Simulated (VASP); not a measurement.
# AlRh (Pm-3m) in VASP: single point with r2SCAN

Aim: the single point of AlRh with r2SCAN.

Everything below comes from runs of VASP 6.6.1. Logs are shortened: lines on timing, memory, paths and dates and some standing lists are left out, and cuts for length are marked.

### Step 1. The cell of the first run

It takes space group Pm-3m (No. 221, cubic). Conventional cell: a = 2.977 Å, b = 2.977 Å, c = 2.977 Å, α = 90.00°, β = 90.00°, γ = 90.00°. Within 3.4 Å of Al (site symmetry m-3m) lie 8 Rh at 2.58 Å and 6 Al at 2.98 Å. Within 3.4 Å of Rh (site symmetry m-3m) lie 8 Al at 2.58 Å and 6 Rh at 2.98 Å.

### Step 2. Single point, r2SCAN

The input, POSCAR:

```
AlRh
1.0
    2.9773224700      0.0000000000      0.0000000000
    0.0000000000      2.9773224700      0.0000000000
    0.0000000000      0.0000000000      2.9773224700
Al Rh
1 1
Direct
    0.0000000000      0.0000000000      0.0000000000
    0.5000000000      0.5000000000      0.5000000000
```

The input, INCAR.step1:

```
PREC     = Accurate       # precision mode
ENCUT    = 520            # plane-wave cutoff, eV
ISMEAR   = 0              # smearing method
SIGMA    = 0.15           # smearing width, eV
LREAL    = False          # projectors in reciprocal space
LASPH    = True           # aspherical terms in the spheres
NELM     = 100            # most SCF steps
NBANDS   = 16             # bands
GGA      = PE             # functional
ALGO     = Normal         # electronic algorithm
EDIFF    = 1E-4           # SCF threshold, eV
LWAVE    = True           # write WAVECAR
LCHARG   = False          # write CHGCAR
```

The input, INCAR.step2:

```
PREC     = Accurate       # precision mode
ENCUT    = 520            # plane-wave cutoff, eV
EDIFF    = 1E-7           # SCF threshold, eV
ISMEAR   = 0              # smearing method
SIGMA    = 0.15           # smearing width, eV
LREAL    = False          # projectors in reciprocal space
LASPH    = True           # aspherical terms in the spheres
NELM     = 100            # most SCF steps
ALGO     = Normal         # electronic algorithm
ISIF     = 2              # what is computed and relaxed
LWAVE    = False          # write WAVECAR
LCHARG   = False          # write CHGCAR
METAGGA  = R2SCAN         # meta-GGA
LMIXTAU  = True         
NBANDS   = 16             # bands
ISTART   = 1
```

The input, KPOINTS:

```
Automatic mesh
0
Gamma
  16 16 16
```

Potentials or basis: VASP PAW PBE potentials, release 64 (Al, Rh_pv).

Command:

```
cat potpaw_PBE.64/Al/POTCAR potpaw_PBE.64/Rh_pv/POTCAR > POTCAR
cp INCAR.step1 INCAR
mpirun -np 1 vasp_std > vasp.out
cp INCAR.step2 INCAR
mpirun -np 1 vasp_std > vasp.out
```

OUTCAR:

```text
PREC = Accurate
   ENCUT = 520
   EDIFF = 1E-7
   ISMEAR = 0
   LREAL = False
   LASPH = True
   NELM = 100
   ISIF = 2
   METAGGA = R2SCAN
   ISTART = 1

 ion  position               nearest neighbor table
   1  0.000  0.000  0.000-   2 2.58   2 2.58   2 2.58   2 2.58   2 2.58   2 2.58   2 2.58   2 2.58

   2  0.500  0.500  0.500-   1 2.58   1 2.58   1 2.58   1 2.58   1 2.58   1 2.58   1 2.58   1 2.58

  LATTYP: Found a simple cubic cell.
 ALAT       =     2.9773224700

  Lattice vectors:

 A1 = (   2.9773224700,   0.0000000000,   0.0000000000)
 A2 = (   0.0000000000,   2.9773224700,   0.0000000000)
 A3 = (   0.0000000000,   0.0000000000,   2.9773224700)

Analysis of symmetry for initial positions (statically):
=====================================================================
 Subroutine PRICEL returns:
 Original cell was already a primitive cell.

 Routine SETGRP: Setting up the symmetry group for a
 simple cubic supercell.

 Subroutine GETGRP returns: Found 48 space group operations
 (whereof 48 operations were pure point group operations)
 out of a pool of 48 trial point group operations.

The static configuration has the point symmetry O_h .

Analysis of symmetry for dynamics (positions and initial velocities):
=====================================================================
 Subroutine PRICEL returns:
 Original cell was already a primitive cell.

 Routine SETGRP: Setting up the symmetry group for a
 simple cubic supercell.

 Subroutine GETGRP returns: Found 48 space group operations
 (whereof 48 operations were pure point group operations)
 out of a pool of 48 trial point group operations.

The dynamic configuration has the point symmetry O_h .

 Subroutine INISYM returns: Found 48 space group operations
 (whereof 48 operations are pure point group operations),
 and found     1 'primitive' translations

----------------------------------------------------------------------------------------

                                     Primitive cell

  volume of cell :      26.3923

  direct lattice vectors                    reciprocal lattice vectors
     2.977322470  0.000000000  0.000000000     0.335872251  0.000000000  0.000000000
     0.000000000  2.977322470  0.000000000     0.000000000  0.335872251  0.000000000
     0.000000000  0.000000000  2.977322470     0.000000000  0.000000000  0.335872251

  length of vectors
[... 74 lines left out ...]
   ISTART =      1    job   : 0-new  1-cont  2-samecut
   ICHARG =      0    charge: 1-file 2-atom 10-const
   ISPIN  =      1    spin polarized calculation?
   LNONCOLLINEAR =      F non collinear calculations
   LSORBIT =      F    spin-orbit coupling
   LASPH  =      T    aspherical Exc in radial PAW
   ENCUT  =  520.0 eV  38.22 Ry    6.18 a.u.   5.54  5.54  5.54*2*pi/ulx,y,z
   NELM   =    100;   NELMIN=  2; NELMDL=  0     # of ELM steps
   EDIFF  = 0.1E-06   stopping-criterion for ELM
   LREAL  =      F    real-space projection
   EDIFFG = 0.1E-05   stopping-criterion for IOM
   NSW    =      0    number of steps for IOM
   IBRION =     -1    ionic relax: 0-MD 1-quasi-New 2-CG
   NFREE  =      0    steps in history (QN), initial steepest desc. (CG)
   ISIF   =      2    stress and relaxation
   ISYM   =      2    0-nonsym 1-usesym 2-fastsym
   POTIM  = 0.5000    time-step for ionic-motion
   TEBEG  =    0.0;   TEEND  =   0.0 temperature during run
   PSTRESS=    0.0 pullay stress
   NELECT =      18.0000    total number of electrons
   NUPDOWN=      -1.0000    fix difference up-down
   EMIN   =  10.00;   EMAX   =-10.00  energy-range for DOS
   EFERMI =   0.00;   METHOD = LEGACY
   ISMEAR =     0;   SIGMA  =   0.15  broadening in eV -4-tet -1-fermi 0-gaus
   EFERMI_NEDOS =   21; number of points for ismear=-14 and -15
   IALGO  =     38    algorithm
   IMIX   =      4    mixing-type and parameters
     AMIX     =   0.40;   BMIX     =  1.00
     AMIX_MAG =   1.60;   BMIX_MAG =  1.00
  volume/ion in A,a.u.               =      13.20        89.05
  Fermi-wavevector in a.u.,A,eV,Ry     =   1.441030  2.723152 28.253429  2.076568
  Thomas-Fermi vector in A             =   2.559708
   LORBIT       =      0    0 simple, 1 ext, 2 COOP (PROOUT), +10 PAW based schemes
   METAGGA = R2SCAN    functional components
   LHFCALC =     F    Hartree Fock is set to
   AEXX    =    0.0000 exact exchange contribution
   IVDW    =     0    specifies the selected vdW correction
   LEPSILON=     F    determine dielectric tensor
   LRPA    =     F    only Hartree local field effects (RPA)
 non-spin polarized calculation
 Gauss-broadening in eV      SIGMA  =   0.15
  energy-cutoff  :      520.00
  volume of cell :       26.39
 maximum number of plane-waves:       739
 NGX is ok and might be reduce to    24
   NGX = 11   NGY = 11   NGZ = 11

 number of electron      17.9999996 magnetization

 Free energy of the ion-electron system (eV)
  ---------------------------------------------------
  ext. energy  EPLUGINS =         0.00000000
  ---------------------------------------------------
  free energy    TOTEN  =       -33.22458672 eV

  energy without entropy =      -33.21928759  energy(sigma->0) =      -33.22193716

 E-fermi :  11.6441     XC(G=0): -13.6905

 val. band max:       11.6220012262   @ k =   0.5000   0.4375   0.1875
 cond. band min:      11.6513044887   @ k =   0.5000   0.3750   0.1250
 fundamental gap:      0.0293032625
 Fermi energy:        11.6440976181

 k-point     1 :       0.0000    0.0000    0.0000
  band No.  band energies     occupation
      1     -36.6463      2.00000
      2     -36.6463      2.00000
      3     -36.6463      2.00000
      4       0.1716      2.00000
      5       6.3961      2.00000
      6       6.3961      2.00000
[... 433 lines left out ...]
      3     -36.6302      2.00000
      4       4.4683      2.00000
      5       4.5699      2.00000
      6       7.3106      2.00000
[... 8 lines left out ...]
     15      23.5870      0.00000
     16      26.7829      0.00000

 [... further k-points ...]
[... 5 lines left out ...]
  --------------------------------------------------------------------------------------
  -------------------------------------------------------------------------------------
  Total        0.0325849      0.0325849      0.0325849      0.0000000      0.0000000     -0.0000000
  in kB        1.9781046      1.9781046      1.9781046      0.0000000      0.0000000     -0.0000000
  external PRESSURE =       1.9781046 kB  Pullay stress =       0.0000000 kB

 VOLUME and BASIS-vectors are now :
 -----------------------------------------------------------------------------
  energy-cutoff  :      520.00
  volume of cell :       26.39
      direct lattice vectors                 reciprocal lattice vectors
     2.977322470  0.000000000  0.000000000     0.335872251  0.000000000  0.000000000
     0.000000000  2.977322470  0.000000000     0.000000000  0.335872251  0.000000000
     0.000000000  0.000000000  2.977322470     0.000000000  0.000000000  0.335872251

 POSITION                                       TOTAL-FORCE (eV/Angst)
 -----------------------------------------------------------------------------------
      0.00000      0.00000      0.00000         0.000000      0.000000      0.000000
      1.48866      1.48866      1.48866         0.000000      0.000000      0.000000
 -----------------------------------------------------------------------------------
    total drift:                                0.000000     -0.000000     -0.000000

  FREE ENERGIE OF THE ION-ELECTRON SYSTEM (eV)
  ---------------------------------------------------
  free  energy   TOTEN  =       -33.2245867243 eV

  energy  without entropy=      -33.2192875913  energy(sigma->0) =      -33.22193716
```

OUTCAR.step1:

```text
PREC = Accurate
   ENCUT = 520
   ISMEAR = 0
   LREAL = False
   LASPH = True
[... 679 lines left out ...]
      0.00000      0.00000      0.00000         0.000000      0.000000      0.000000
      1.48866      1.48866      1.48866         0.000000      0.000000      0.000000
 -----------------------------------------------------------------------------------
    total drift:                                0.000000     -0.000000     -0.000000

  FREE ENERGIE OF THE ION-ELECTRON SYSTEM (eV)
  ---------------------------------------------------
  free  energy   TOTEN  =       -13.1515254092 eV

  energy  without entropy=      -13.1458691890  energy(sigma->0) =      -13.14869730
```

Run time: 2.1 min. Hardware: 1 thread of Intel Xeon Platinum 8488C (Sapphire Rapids), shared host; peak memory 0.19 GiB.

What came out:

```
Free energy            : -33.2246 eV
Pressure               : 0.2 GPa
Band gap on the k mesh : zero (band 9 reaches 14.06 eV, above the bottom of band 10 at 11.07 eV)
```

Caveat: the PAW data sets were made with another functional, which shifts forces and pressure a little.
